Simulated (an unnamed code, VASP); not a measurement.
# TiZnO3 in two plane-wave programs, part 2 of 2

Aim: how closely do two programs agree when they are given the same cell, functional and k mesh? The cell is taken from a series of runs on this material, whose earlier steps may have relaxed, scaled, displaced or heated it; both programs get it as it stands.

VASP 6.6.1 and the unnamed code.

So far: The starting structure; VASP: relaxation of cell and atoms, PBE.

### Step 3. The unnamed code: relaxation of cell and atoms, PBE

Level of this step: the unnamed code beside VASP: Kohn-Sham DFT, plane waves, PBE (unnamed code).

The unnamed code runs on its default PAW (the set named soft_2) files.

The same cell, functional, mesh and smearing now go to the unnamed code, which takes its cutoff from its data sets.

The input, input.yaml:

```yaml
crystal:
  lattice:
    - [2.5646001296, 1.4806725752, 4.6946236358]
    - [-2.5646001296, 1.4806725752, 4.6946236358]
    - [0.0, -2.9613451504, 4.6946236358]
  atoms:
    - { symbol: Ti, position: [0.145602, 0.145602, 0.145602] }
    - { symbol: Ti, position: [0.854398, 0.854398, 0.854398] }
    - { symbol: Zn, position: [0.360676, 0.360676, 0.360676] }
    - { symbol: Zn, position: [0.639324, 0.639324, 0.639324] }
    - { symbol: O, position: [0.436772, 0.77646, 0.0505] }
    - { symbol: O, position: [0.0505, 0.436772, 0.77646] }
    - { symbol: O, position: [0.77646, 0.0505, 0.436772] }
    - { symbol: O, position: [0.563228, 0.22354, 0.9495] }
    - { symbol: O, position: [0.22354, 0.9495, 0.563228] }
    - { symbol: O, position: [0.9495, 0.563228, 0.22354] }
kpoints:
  mp_grid: { grid: [6, 6, 6] }
hamiltonian:
  xc: pbe
scf:
  occupations: { method: gaussian, width: 0.02 }
output:
  forces: true
  stress: true
  eigenvalues: true
relax:
  adjacent_minimum: "off"
  f_tol: 0.005
  max_steps: 60
  cell: { stress_tol: 0.03 }
```

Launch:

```bash
$ dft run input.yaml --threads 8 --pin off --max-ram 16384MiB --backend cpu --events-out ev --progress --plain --runs-dir out
```

Numbers of over 12 decimals in the logs are rounded to 6 here.

Log:

```text
Engine: dft, aarch64-unknown-linux-gnu
Pseudopotentials: kind: paw
Pseudopotential: Ti, paw, valence charge 12, recommended cutoff 420 eV (normal), Ti.paw
Pseudopotential: Zn, paw, valence charge 12, recommended cutoff 420 eV (normal), Zn.paw
Pseudopotential: O, paw, valence charge 6, recommended cutoff 420 eV (normal), O.paw
Functional definition: PBE
  parameter kappa = 0.804
  parameter beta = 0.066725
  exchange = pbe_x(kappa = kappa, mu = beta*pi^2/3)
  correlation = pbe_c(beta = beta)
Crystal: 10 atoms, lattice volume = 106.962 Å³
Basis set: ecut = 420 eV, 2109 PW (Γ), exchange–correlation on 80×80×80 points (8 copies of the dense FFT grid, shifted against one another)
Bands: 52, of which v1, the nominal top of the filled ones, is band 42 counted from 1 (41 counted from 0)
Symmetry: 6 space group operations
Space group: R-3 (ITA 148), of the structure as read, at distance tolerance 4.7e-5 Å
k-points: 40 of 216
Non-local potential: Ti, projectors of the file, l = 0: 3, l = 1: 2, l = 2: 3, l = 3: 1
Non-local potential: Zn, projectors of the file, l = 0: 2, l = 1: 2, l = 2: 3, l = 3: 1
Non-local potential: O, projectors of the file, l = 0: 2, l = 1: 2, l = 2: 1
PAW form: soft (Blöchl's): semilocal exchange-correlation on the pseudo side does not see the compensation charge
PAW one-centre angular grid: Ti, 590 points (default); XC on 64 Gauss nodes
PAW one-centre angular grid: Zn, 590 points (default); XC on 64 Gauss nodes
PAW one-centre angular grid: O, 110 points (default); XC on 64 Gauss nodes
Initial density: superposition of atomic densities (neutral atoms: chi_scale 0, normalization atom), corrected by the library's trained network
Initial wavefunctions: pseudopotential atomic-orbital guess
Functional: x = pbe(κ = 0.804, μ = 0.219515), c = pbe(β = 0.066725)
SCF iter   1: F=—  HF=-15050.946282 eV  |F-HF|=—  |Δ(HF+E_count)|=         —  Δρ=3.30e-3  dr2=1.03e-2  ethr=1.77e-3  ⟨swp⟩=6.2  Hψ=8260  notcnv=0
preconditioner: auto → Resta (q_TF=auto, 2.621 Å⁻¹)  ε∞=10.0  [insulator: Δε(μ)=3.055 eV  Ē_g=9.890 eV  σ=0.020 eV  W_gap=1.00  n_scr=26 (ndim 8)  ℏωp=29.6 eV  f_vac=0.017  D(μ)=0.00/eV (n_scr^D=0)  ε∞_Penn≈10.0]
SCF iter   2: F=—  HF=-15050.946513 eV  |F-HF|=—  |Δ(HF+E_count)|=   2.31e-4  Δρ=1.86e-3  dr2=2.98e-3  ethr=1.22e-5  ⟨swp⟩=3.0  Hψ=4322  notcnv=0  defer=159
SCF iter   3: F=—  HF=-15050.946442 eV  |F-HF|=—  |Δ(HF+E_count)|=   7.18e-5  Δρ=8.78e-4  dr2=4.69e-4  ethr=3.54e-6  ⟨swp⟩=2.0  Hψ=2892  notcnv=0  defer=159
SCF iter   4: F=—  HF=-15050.946812 eV  |F-HF|=—  |Δ(HF+E_count)|=   3.70e-4  Δρ=1.49e-4  dr2=4.07e-5  ethr=5.58e-7  ⟨swp⟩=2.0  Hψ=3031  notcnv=0  defer=159
SCF iter   5: F=—  HF=-15050.946817 eV  |F-HF|=—  |Δ(HF+E_count)|=   5.12e-6  Δρ=8.18e-5  dr2=8.05e-6  ethr=4.84e-8  ⟨swp⟩=2.0  Hψ=3057  notcnv=0  defer=159
SCF iter   6: F=—  HF=-15050.946821 eV  |F-HF|=—  |Δ(HF+E_count)|=   4.53e-6  Δρ=6.20e-5  dr2=2.70e-6  ethr=9.58e-9  ⟨swp⟩=2.0  Hψ=3041  notcnv=0  defer=159
SCF iter   7: F=—  HF=-15050.946820 eV  |F-HF|=—  |Δ(HF+E_count)|=   1.14e-6  Δρ=1.68e-5  dr2=3.25e-7  ethr=3.22e-9  ⟨swp⟩=2.0  Hψ=3041  notcnv=0  defer=159
SCF iter   8: F=-15050.946820 eV  HF=-15050.946820 eV  |F-HF|=1.55e-8  |Δ(HF+E_count)|=   2.35e-7  Δρ=4.84e-6  dr2=3.44e-8  ethr=1.19e-10  ⟨swp⟩=8.2  Hψ=8094  notcnv=0
SCF 1 converged in 8 iterations: F = -15050.946820 eV  dr2 = 3.44e-8
  greatest PAW one-centre occupation: 0.999 electrons in one spin orbital (limit 2), on the Ti atom at site 1 (counted from 0), in its partial waves of l = 0
relax step   1: F+E_penalty+E_count = -15050.94682028 eV  Δ(F+E_penalty+E_count) = +0.000e0 eV  max|allowed force component| = 6.082e-2 eV/Å  Δτ_max = 0.0000 Å  P = -1.196 GPa  Ω = 106.962 Å³  (8 SCF iters, dr2 threshold 1.00e-7 eV, accepted)
[...]
relax step   8: F+E_penalty+E_count = -15050.95019390 eV  Δ(F+E_penalty+E_count) = -1.779e-4 eV  max|allowed force component| = 1.566e-3 eV/Å  Δτ_max = 0.0006 Å  P = -0.003 GPa  Ω = 106.395 Å³  energy of the carried Pulay correction = +1.655e-4 eV  (5 SCF iters, dr2 threshold 1.22e-8 eV, accepted)
[...]
relax step   9: F+E_penalty+E_count = -15050.95004743 eV  Δ(F+E_penalty+E_count) = +1.465e-4 eV  max|allowed force component| = 1.566e-3 eV/Å  Δτ_max = 0.0000 Å  P = -0.004 GPa  Ω = 106.395 Å³  stress off target by 1.54e-2 GPa  SCF on the basis re-selected at this cell (its energy is not comparable with the rows above)  (7 SCF iters)
basis re-selected at this cell: Δ(F+E_penalty+E_count) = +1.465e-4 eV, ΔP = -0.001 GPa vs the last step (what re-selecting the basis moved, of the pressure what is left beyond the Pulay correction that the steps carried, after the strain that the cell walked since its last selection, with what the two solves' SCF thresholds leave and, on support functions, any second-order correction that the steps lacked; it is no m [...]
SCF converged after 7 iterations
Free energy (F): -15050.950047 eV
Harris-Foulkes:  -15050.950047 eV  (|F-HF|=3.64e-12)
Internal energy: -15050.950047 eV  (E = F + TS)
E sigma→0 (E₀):  -15050.950047 eV
Fermi energy:    9.814217 eV
--- Per-component energies (eV) ---
  E_band       = -279.734975
  E_kinetic    = 1857.265915
  E_local      = -6796.158997  (includes V_loc(G=0)·N_el)
  E_nonlocal   = 1535.925517
  E_hartree    = 2699.455100
  E_xc         = -911.447202
  E_vxc        = -912.414248  (∫ρ·V_xc dr)
  E_paw        = -6707.001283  (= ΣΔE_a)
  E_vpaw       = -1363.277304  (= ΣTr[D̂ρ^β])
  E_aug_tail   = 0.014003  (compensation charges beyond the density's cutoff)
  E_ewald      = -6729.003100
  E_smearing   = -0.000000  (= −TS)
  E_closure    = 0.000000  (closes the sum)
  Σ components = -15050.950047   (vs F -15050.950047, Δ=0.00e0)
--- Forces (eV/Å), atoms counted from 1 ---
  atom   1  Ti     0.00000000    -0.00000000     0.00112857
  atom   2  Ti    -0.00000000     0.00000000    -0.00112857
  atom   3  Zn    -0.00000000     0.00000000     0.00031622
  atom   4  Zn     0.00000000    -0.00000000    -0.00031622
  atom   5  O      0.00004915     0.00004650     0.00156582
  atom   6  O     -0.00006484     0.00001931     0.00156582
  atom   7  O      0.00001570    -0.00006581     0.00156582
  atom   8  O     -0.00004915    -0.00004650    -0.00156582
  atom   9  O     -0.00001570     0.00006581    -0.00156582
  atom  10  O      0.00006484    -0.00001931    -0.00156582
  max |Σ_I F_I| component: 1.39e-17 eV/Å
--- Stress (GPa, compression-positive) ---
        0.001651      -0.000000      -0.000000
        0.000000       0.001651      -0.000000
       -0.000000      -0.000000      -0.015381
  P = ⅓ Tr σ = -0.0040 GPa (-0.040 kbar)
--- Band table (eV; the first three rows and the last of 40) ---
  k-point 0: bands = [... 38 lower, 7.8102, 7.8234, 8.1217, 8.1217, 11.6759, 12.1093, 12.1093, 12.1345, ... 6 higher]
  k-point 1: bands = [... 38 lower, 7.6838, 7.9063, 7.9734, 8.2036, 11.5968, 11.9063, 12.1098, 12.2377, ... 6 higher]
  k-point 2: bands = [... 38 lower, 7.5797, 7.8688, 7.9460, 8.1362, 11.4994, 11.6698, 11.9921, 12.1713, ... 6 higher]
  k-point 39: bands = [... 38 lower, 7.8112, 7.8112, 8.0204, 8.0204, 11.6877, 12.0157, 12.0157, 12.1049, ... 6 higher]
--- Relaxed structure (7 steps of the walk, 7 accepted, 2 SCFs on fresh bases) ---
  F+E_penalty+E_count = -15050.95004743 eV   max|allowed force component| = 1.566e-3 eV/Å   (the final SCF, on the basis selected at the relaxed cell)
  cell:  # Å, volume = 106.3946 Å³
    - [2.559669, 1.477826, 4.687716]
    - [-2.559669, 1.477826, 4.687716]
    - [3.811404957256083e-18, -2.955651, 4.687716]
  atoms:
    - { symbol: Ti, position: [0.145574, 0.145574, 0.145574] }
    - { symbol: Ti, position: [0.854426, 0.854426, 0.854426] }
    - { symbol: Zn, position: [0.361238, 0.361238, 0.361238] }
    - { symbol: Zn, position: [0.638762, 0.638762, 0.638762] }
    - { symbol: O, position: [0.436352, 0.776645, 0.050992] }
    - { symbol: O, position: [0.050992, 0.436352, 0.776645] }
    - { symbol: O, position: [0.776645, 0.050992, 0.436352] }
    - { symbol: O, position: [0.563648, 0.223355, 0.949008] }
    - { symbol: O, position: [0.223355, 0.949008, 0.563648] }
    - { symbol: O, position: [0.949008, 0.563648, 0.223355] }
```

Wall time 19 s (8 threads of Arm Neoverse V1, shared host); peak memory 0.76 GiB.

### Step 4. Side by side

Known differences besides the potentials themselves: the cutoff is 420 eV in the unnamed code and 600 eV in VASP; the unnamed code adds a Pulay correction to the stress that steers its cell, VASP none. Total energies have different zeros and are not compared.

Both answers:

```tsv
quantity	unnamed code	VASP	difference
volume (Å³)	106.39	106.61	-0.20 %
edge a after relaxation, in the typed setting (Å)	5.542	5.545	-0.05 %
```

### Step 5. Summary of results

* difference in volume (relaxation of cell and atoms, PBE): -0.20 %

What this shows: The difference in volume is -0.20 % (relaxation of cell and atoms, PBE), within the 1.2 % picked in this series as the mark of a large difference, as far as the stopping tolerances let one tell. Such differences can come from data sets, numerical settings and the points named under the comparisons, not from the functional's error against experiment.

[Lines on the potential files, build, host, timing and source positions are cut from VASP's logs without a mark.]

[Logs are printed without paths, hosts, clocks, repeated set-up lines and the standing remarks that a program may print on its own settings, such as how far it seeks lower states.]

[Hosts, paths, dates, database ids (printed as entryN), source tags and the programs' standing remarks are cut or masked in the printed files.]

[VASP runs that did not converge can be left out without a line of their own.]
